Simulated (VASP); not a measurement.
# Al2O3: NMR shieldings, part 3 of 8

Aim: NMR shielding tensors and field gradients of Al2O3. The cell has space group Cmc2_1, a computed entry that need not be the common form of this compound. The start is a computed cell from the Materials Project.

VASP 6.6.1, plane waves and PAW; the level of theory is named at each step.

So far. Step 2 (Relaxation): At LDA, with these data sets, the largest force is down to 0.0064 eV/Å. Step 3 (Ground state): The cell has a gap of 4.17 eV on this mesh.

## (4) Shielding tensors

This step: chemical shifts by linear response (GIPAW), LDA; plane waves and PAW (Al, O) (VASP 6.6.1).

LCHIMAG computes the induced currents by linear response. It needs tightly converged orbitals and a cutoff well above the default; LEFG adds the field gradients at no cost.

INCAR

```
SYSTEM = Al2O3
PREC = Accurate
ENCUT = 560
EDIFF = 1E-09
NELM = 100
ISMEAR = 0
SIGMA = 0.01
LREAL = .FALSE.
ALGO = Normal
GGA = CA
NBANDS = 34
LWAVE = .FALSE.
LCHARG = .FALSE.
KPAR = 4
LCHIMAG = .TRUE.
LEFG = .TRUE.
DQ = 0.001
ICHIBARE = 1
LNMR_SYM_RED = .TRUE.
```

POSCAR

```
Al2O3
1.0
    4.8355584300     -2.7521685300      0.0000000000
    4.8355584300      2.7521685300      0.0000000000
    0.0000000000      0.0000000000      4.9245329300
Al O
4 6
Direct
    0.0083185832      0.3284072891      0.9312943524
    0.6715927109      0.9916814168      0.9312943524
    0.3284072891      0.0083185832      0.4312943524
    0.9916814168      0.6715927109      0.4312943524
    0.2153714547      0.7846285453      0.4890611607
    0.1034459571      0.3414998254      0.5880450672
    0.6585001746      0.8965540429      0.5880450672
    0.3414998254      0.1034459571      0.0880450672
    0.8965540429      0.6585001746      0.0880450672
    0.7846285453      0.2153714547      0.9890611607
```

KPOINTS

```
Automatic mesh
0
Gamma
4 4 4
0 0 0
```

Potentials, in the order of the species: Al and O (LDA family, release 64).

Command:

```
$ mpirun -np 4 vasp_std
```

What it wrote:

```text
[banner, memory and clock lines left out]
running    4 mpi-ranks, on    1 nodes
 distrk:  each k-point on    1 cores,    4 groups
 distr:  one band on    1 cores,    1 groups

 POSCAR found type information on POSCAR AlO
 POSCAR found :  2 types and      10 ions
 LDA part: xc-table for (Slater(with rela. corr.)+CA(PZ))
 , standard interpolation
 POSCAR, INCAR and KPOINTS ok, starting setup
 FFT: planning ... GRIDC
 FFT: planning ... GRID_SOFT
 FFT: planning ... GRID
 WAVECAR not read
 entering main loop
       N       E                     dE             d eps       ncg     rms          rms(c)
DAV:   1     0.266778354039E+03    0.26678E+03   -0.24931E+04  1428   0.135E+03
DAV:   2    -0.721380935999E+02   -0.33892E+03   -0.32654E+03  1846   0.294E+02
DAV:   3    -0.931076840988E+02   -0.20970E+02   -0.20865E+02  1784   0.778E+01
DAV:   4    -0.933459980238E+02   -0.23831E+00   -0.23811E+00  1736   0.936E+00
DAV:   5    -0.933492501833E+02   -0.32522E-02   -0.32509E-02  1758   0.108E+00    0.204E+01
DAV:   6    -0.816541292670E+02    0.11695E+02   -0.46553E+01  1702   0.351E+01    0.769E+00
DAV:   7    -0.814327952626E+02    0.22133E+00   -0.10586E+00  1544   0.535E+00    0.374E+00
DAV:   8    -0.812807243867E+02    0.15207E+00   -0.14196E-01  1814   0.273E+00    0.837E-01
DAV:   9    -0.812717806567E+02    0.89437E-02   -0.21709E-02  1824   0.958E-01    0.320E-01
DAV:  10    -0.812722073893E+02   -0.42673E-03   -0.16009E-03  1584   0.242E-01    0.223E-01
DAV:  11    -0.812726126646E+02   -0.40528E-03   -0.87892E-04  1580   0.192E-01    0.489E-02
DAV:  12    -0.812725882076E+02    0.24457E-04   -0.20942E-04  1710   0.913E-02    0.133E-02
DAV:  13    -0.812725913985E+02   -0.31909E-05   -0.44992E-05  1588   0.370E-02    0.898E-03
DAV:  14    -0.812725911801E+02    0.21844E-06   -0.75077E-06  1704   0.182E-02    0.243E-03
DAV:  15    -0.812725911967E+02   -0.16691E-07   -0.75205E-07  1766   0.506E-03    0.148E-03
DAV:  16    -0.812725911991E+02   -0.23201E-08   -0.80644E-08  1564   0.143E-03    0.380E-04
DAV:  17    -0.812725911973E+02    0.17926E-08   -0.67359E-09  1812   0.596E-04    0.946E-05
DAV:  18    -0.812725911976E+02   -0.33197E-09   -0.17587E-09  1182   0.253E-04
ion   1
     0.0000000    -0.4739501     0.3725764    -0.5945860    -0.5065578     1.3935802
     0.0000349    -0.4739501     0.3725764    -0.5945860    -0.5065578     1.3935802
     0.0000480    -0.4739501     0.3725764    -0.5945860    -0.5065578     1.3935802
     0.0000661    -0.4739501     0.3725764    -0.5945860    -0.5065578     1.3935802
     0.0000910    -0.4739501     0.3725764    -0.5945860    -0.5065578     1.3935802

     0.0000000    -7.0214795     5.5028644    -9.1155026    -7.4071819    21.4628130
     0.0000349    -7.0214702     5.5028571    -9.1154904    -7.4071721    21.4627844
     0.0000480    -7.0214644     5.5028525    -9.1154828    -7.4071659    21.4627665
     0.0000661    -7.0214546     5.5028449    -9.1154701    -7.4071556    21.4627365
     0.0000910    -7.0214384     5.5028322    -9.1154490    -7.4071386    21.4626867

ion   2
     0.0000000     0.4739501     0.3725764    -0.5945860     0.5065578     1.3935802
     0.0000349     0.4739501     0.3725764    -0.5945860     0.5065578     1.3935802
     0.0000480     0.4739501     0.3725764    -0.5945860     0.5065578     1.3935802
     0.0000661     0.4739501     0.3725764    -0.5945860     0.5065578     1.3935802
     0.0000910     0.4739501     0.3725764    -0.5945860     0.5065578     1.3935802

     0.0000000     7.0214795     5.5028644    -9.1155026     7.4071819    21.4628130
     0.0000349     7.0214702     5.5028571    -9.1154904     7.4071721    21.4627844
     0.0000480     7.0214644     5.5028525    -9.1154828     7.4071659    21.4627665
     0.0000661     7.0214546     5.5028449    -9.1154701     7.4071556    21.4627365
     0.0000910     7.0214384     5.5028322    -9.1154490     7.4071386    21.4626867

ion   3
     0.0000000     0.4739501    -0.3725764    -0.5945860    -0.5065578     1.3935802
     0.0000349     0.4739501    -0.3725764    -0.5945860    -0.5065578     1.3935802
     0.0000480     0.4739501    -0.3725764    -0.5945860    -0.5065578     1.3935802
     0.0000661     0.4739501    -0.3725764    -0.5945860    -0.5065578     1.3935802
     0.0000910     0.4739501    -0.3725764    -0.5945860    -0.5065578     1.3935802

     0.0000000     7.0214795    -5.5028644    -9.1155026    -7.4071819    21.4628130
     0.0000349     7.0214702    -5.5028571    -9.1154904    -7.4071721    21.4627844
     0.0000480     7.0214644    -5.5028525    -9.1154828    -7.4071659    21.4627665
     0.0000661     7.0214546    -5.5028449    -9.1154701    -7.4071556    21.4627365
     0.0000910     7.0214384    -5.5028322    -9.1154490    -7.4071386    21.4626867

ion   4
     0.0000000    -0.4739501    -0.3725764    -0.5945860     0.5065578     1.3935802
     0.0000349    -0.4739501    -0.3725764    -0.5945860     0.5065578     1.3935802
     0.0000480    -0.4739501    -0.3725764    -0.5945860     0.5065578     1.3935802
     0.0000661    -0.4739501    -0.3725764    -0.5945860     0.5065578     1.3935802
     0.0000910    -0.4739501    -0.3725764    -0.5945860     0.5065578     1.3935802

     0.0000000    -7.0214795    -5.5028644    -9.1155026     7.4071819    21.4628130
     0.0000349    -7.0214702    -5.5028571    -9.1154904     7.4071721    21.4627844
     0.0000480    -7.0214644    -5.5028525    -9.1154828     7.4071659    21.4627665
     0.0000661    -7.0214546    -5.5028449    -9.1154701     7.4071556    21.4627365
     0.0000910    -7.0214384    -5.5028322    -9.1154490     7.4071386    21.4626867

ion   5
     0.0000000     0.0000000    -0.9974306     0.8871935     0.0000000    -4.6353693
     0.0000293     0.0000000    -0.9974306     0.8871934     0.0000000    -4.6353693
     0.0000403     0.0000000    -0.9974306     0.8871934     0.0000000    -4.6353692
     0.0000555     0.0000000    -0.9974306     0.8871934     0.0000000    -4.6353691
     0.0000765     0.0000000    -0.9974305     0.8871933     0.0000000    -4.6353689

     0.0000000     0.0000000    -2.4335555     7.4169254     0.0000000   -21.9311068
     0.0000293     0.0000000    -2.4335550     7.4169229     0.0000000   -21.9311003
     0.0000403     0.0000000    -2.4335546     7.4169213     0.0000000   -21.9310960
     0.0000555     0.0000000    -2.4335540     7.4169185     0.0000000   -21.9310886
     0.0000765     0.0000000    -2.4335530     7.4169138     0.0000000   -21.9310761

ion   6
     0.0000000    -6.8042181    -1.9929013    -3.9961389     4.4888011     4.1698830
     0.0000293    -6.8042180    -1.9929013    -3.9961389     4.4888011     4.1698830
[...]
RMM:   7    -0.162539888046E+03   -0.14616E-04   -0.22320E-05  2764   0.962E-03
RMM:   8    -0.162539889397E+03   -0.13517E-05   -0.36232E-06  2437   0.302E-03
RMM:   9    -0.162539889521E+03   -0.12367E-06   -0.17188E-07  2063   0.773E-04
RMM:  10    -0.162539889531E+03   -0.96651E-08   -0.22128E-08  1764   0.255E-04
RMM:  11    -0.162539889532E+03   -0.12925E-08   -0.21012E-09  1489   0.102E-04
RMM:  12    -0.162539889532E+03   -0.12170E-09   -0.33010E-10  1317   0.638E-05
BDIR= 3  IDIR= 1  IQ=  0
DAV:   1    -0.479497038892E+03   -0.47950E+03   -0.13122E-10   824   0.821E-05
DAV:   2    -0.479497038892E+03   -0.15348E-09   -0.20274E-11   822   0.258E-05
       N       E                     dE             d eps       ncg     rms
RMM:   1    -0.158474619391E+03   -0.15847E+03   -0.19601E+02  2411   0.538E+01
RMM:   2    -0.162186464923E+03   -0.37118E+01   -0.97014E+00  2742   0.911E+00
RMM:   3    -0.162510325222E+03   -0.32386E+00   -0.38346E-01  2745   0.172E+00
RMM:   4    -0.162526202223E+03   -0.15877E-01   -0.34738E-02  2745   0.446E-01
RMM:   5    -0.162527812224E+03   -0.16100E-02   -0.26430E-03  2735   0.118E-01
RMM:   6    -0.162527944444E+03   -0.13222E-03   -0.29805E-04  2758   0.352E-02
RMM:   7    -0.162527959772E+03   -0.15328E-04   -0.24016E-05  2750   0.983E-03
RMM:   8    -0.162527961212E+03   -0.14409E-05   -0.37596E-06  2417   0.308E-03
RMM:   9    -0.162527961350E+03   -0.13724E-06   -0.19948E-07  2039   0.796E-04
RMM:  10    -0.162527961362E+03   -0.11881E-07   -0.28955E-08  1755   0.264E-04
RMM:  11    -0.162527961363E+03   -0.13560E-08   -0.20505E-09  1457   0.102E-04
RMM:  12    -0.162527961363E+03   -0.11423E-09   -0.28138E-10  1285   0.633E-05
BDIR= 3  IDIR= 1  IQ=  1
DAV:   1    -0.479504493011E+03   -0.47950E+03   -0.46705E-02  1506   0.996E-01
DAV:   2    -0.479504671366E+03   -0.17835E-03   -0.17835E-03  1738   0.216E-01
DAV:   3    -0.479504672755E+03   -0.13894E-05   -0.13893E-05  1744   0.187E-02
DAV:   4    -0.479504672783E+03   -0.28505E-07   -0.28581E-07  1776   0.282E-03
DAV:   5    -0.479504672784E+03   -0.84617E-09   -0.87088E-09  1518   0.452E-04
       N       E                     dE             d eps       ncg     rms
RMM:   1    -0.158467550950E+03   -0.15847E+03   -0.19598E+02  2410   0.538E+01
RMM:   2    -0.162174520782E+03   -0.37070E+01   -0.96750E+00  2742   0.911E+00
RMM:   3    -0.162497403522E+03   -0.32288E+00   -0.38093E-01  2745   0.172E+00
RMM:   4    -0.162513149937E+03   -0.15746E-01   -0.34450E-02  2752   0.445E-01
RMM:   5    -0.162514742695E+03   -0.15928E-02   -0.26042E-03  2753   0.118E-01
RMM:   6    -0.162514873446E+03   -0.13075E-03   -0.29464E-04  2768   0.351E-02
RMM:   7    -0.162514888557E+03   -0.15111E-04   -0.23522E-05  2761   0.980E-03
RMM:   8    -0.162514889985E+03   -0.14279E-05   -0.37148E-06  2437   0.310E-03
RMM:   9    -0.162514890123E+03   -0.13724E-06   -0.20315E-07  2065   0.805E-04
RMM:  10    -0.162514890134E+03   -0.11440E-07   -0.25489E-08  1774   0.264E-04
RMM:  11    -0.162514890136E+03   -0.15590E-08   -0.25935E-09  1495   0.105E-04
RMM:  12    -0.162514890136E+03   -0.15723E-09   -0.42099E-10  1321   0.645E-05
BDIR= 3  IDIR= 2  IQ= -1
DAV:   1    -0.479504420910E+03   -0.47950E+03   -0.46014E-02  1552   0.999E-01
DAV:   2    -0.479504608866E+03   -0.18796E-03   -0.18796E-03  1716   0.218E-01
DAV:   3    -0.479504610263E+03   -0.13963E-05   -0.13963E-05  1762   0.188E-02
DAV:   4    -0.479504610292E+03   -0.28911E-07   -0.28771E-07  1700   0.279E-03
DAV:   5    -0.479504610292E+03   -0.82730E-09   -0.90845E-09  1626   0.456E-04
       N       E                     dE             d eps       ncg     rms
RMM:   1    -0.158779197050E+03   -0.15878E+03   -0.19713E+02  2426   0.534E+01
RMM:   2    -0.162415649538E+03   -0.36365E+01   -0.85033E+00  2747   0.881E+00
RMM:   3    -0.162720742380E+03   -0.30509E+00   -0.30624E-01  2755   0.167E+00
RMM:   4    -0.162735128551E+03   -0.14386E-01   -0.31121E-02  2765   0.434E-01
RMM:   5    -0.162736650197E+03   -0.15216E-02   -0.22639E-03  2767   0.114E-01
RMM:   6    -0.162736766506E+03   -0.11631E-03   -0.27030E-04  2768   0.339E-02
RMM:   7    -0.162736779888E+03   -0.13383E-04   -0.18754E-05  2760   0.927E-03
RMM:   8    -0.162736780991E+03   -0.11027E-05   -0.27629E-06  2439   0.294E-03
RMM:   9    -0.162736781122E+03   -0.13115E-06   -0.18602E-07  2064   0.829E-04
RMM:  10    -0.162736781133E+03   -0.10834E-07   -0.27203E-08  1766   0.279E-04
RMM:  11    -0.162736781134E+03   -0.12785E-08   -0.20834E-09  1515   0.104E-04
RMM:  12    -0.162736781134E+03   -0.99845E-10   -0.21097E-10  1333   0.630E-05
BDIR= 3  IDIR= 2  IQ=  0
DAV:   1    -0.479497038892E+03   -0.47950E+03   -0.13070E-10   824   0.821E-05
DAV:   2    -0.479497038892E+03   -0.11983E-09   -0.15821E-11   822   0.258E-05
       N       E                     dE             d eps       ncg     rms
RMM:   1    -0.158770812815E+03   -0.15877E+03   -0.19711E+02  2425   0.534E+01
RMM:   2    -0.162407716512E+03   -0.36369E+01   -0.85093E+00  2747   0.881E+00
RMM:   3    -0.162712909995E+03   -0.30519E+00   -0.30678E-01  2755   0.167E+00
RMM:   4    -0.162727347680E+03   -0.14438E-01   -0.31256E-02  2765   0.434E-01
RMM:   5    -0.162728877520E+03   -0.15298E-02   -0.22762E-03  2765   0.114E-01
RMM:   6    -0.162728994819E+03   -0.11730E-03   -0.27281E-04  2767   0.339E-02
RMM:   7    -0.162729008341E+03   -0.13523E-04   -0.18964E-05  2759   0.931E-03
RMM:   8    -0.162729009459E+03   -0.11171E-05   -0.28016E-06  2437   0.295E-03
RMM:   9    -0.162729009592E+03   -0.13348E-06   -0.19523E-07  2057   0.832E-04
RMM:  10    -0.162729009602E+03   -0.10331E-07   -0.25959E-08  1762   0.272E-04
RMM:  11    -0.162729009603E+03   -0.11405E-08   -0.16390E-09  1504   0.100E-04
RMM:  12    -0.162729009604E+03   -0.97316E-10   -0.23095E-10  1326   0.634E-05
BDIR= 3  IDIR= 2  IQ=  1
DAV:   1    -0.479489278974E+03   -0.47949E+03   -0.46015E-02  1550   0.999E-01
DAV:   2    -0.479489467028E+03   -0.18805E-03   -0.18805E-03  1716   0.218E-01
DAV:   3    -0.479489468425E+03   -0.13973E-05   -0.13971E-05  1766   0.188E-02
DAV:   4    -0.479489468454E+03   -0.28805E-07   -0.28800E-07  1692   0.279E-03
DAV:   5    -0.479489468454E+03   -0.79552E-09   -0.91027E-09  1630   0.456E-04
       N       E                     dE             d eps       ncg     rms
RMM:   1    -0.158761458787E+03   -0.15876E+03   -0.19707E+02  2426   0.534E+01
RMM:   2    -0.162398609002E+03   -0.36372E+01   -0.85147E+00  2747   0.881E+00
RMM:   3    -0.162703889968E+03   -0.30528E+00   -0.30732E-01  2755   0.167E+00
RMM:   4    -0.162718379522E+03   -0.14490E-01   -0.31395E-02  2765   0.435E-01
RMM:   5    -0.162719917696E+03   -0.15382E-02   -0.22888E-03  2767   0.114E-01
RMM:   6    -0.162720036087E+03   -0.11839E-03   -0.27609E-04  2769   0.340E-02
RMM:   7    -0.162720049721E+03   -0.13634E-04   -0.19252E-05  2762   0.931E-03
RMM:   8    -0.162720050829E+03   -0.11080E-05   -0.27938E-06  2438   0.293E-03
RMM:   9    -0.162720050961E+03   -0.13155E-06   -0.19089E-07  2066   0.823E-04
RMM:  10    -0.162720050971E+03   -0.99434E-08   -0.25383E-08  1765   0.268E-04
RMM:  11    -0.162720050972E+03   -0.10739E-08   -0.15107E-09  1501   0.986E-05
RMM:  12    -0.162720050972E+03   -0.85578E-10   -0.19551E-10  1328   0.624E-05
       N       E                     dE             d eps       ncg     rms
RLQ:   1    -0.214653254779E+01   -0.21465E+01   -0.32306E+00  1867   0.629E+00
RLQ:   2    -0.226265568026E+01   -0.11612E+00   -0.25310E-01  2707   0.150E+00
RLQ:   3    -0.226930575733E+01   -0.66501E-02   -0.94380E-03  2631   0.255E-01
RLQ:   4    -0.226963451139E+01   -0.32875E-03   -0.55440E-04  2737   0.588E-02
RLQ:   5    -0.226966096583E+01   -0.26454E-04   -0.54763E-05  2701   0.155E-02
RLQ:   6    -0.226966320033E+01   -0.22345E-05   -0.47704E-06  2382   0.421E-03
RLQ:   7    -0.226966339085E+01   -0.19052E-06   -0.33175E-07  2221   0.116E-03
RLQ:   8    -0.226966340828E+01   -0.17435E-07   -0.36493E-08  1960   0.369E-04
RLQ:   9    -0.226966341020E+01   -0.19194E-08   -0.36302E-09  1587   0.130E-04
RLQ:  10    -0.226966341039E+01   -0.18868E-09   -0.38665E-10  1354   0.712E-05
```

Wall time 19 min (4 MPI ranks of AMD EPYC 7R43, shared host); peak memory 2.2 GiB; 77 min of CPU time.

[end of part 3 of 8]

[Lines on the potential files, build, host, timing and source positions are cut from VASP's logs without a mark.]

[Logs are printed without paths, hosts, clocks, repeated set-up lines and the standing remarks that a program may print on its own settings, such as how far it seeks lower states.]

[Hosts, paths, dates, database ids (printed as entryN), source tags and the programs' standing remarks are cut or masked in the printed files.]
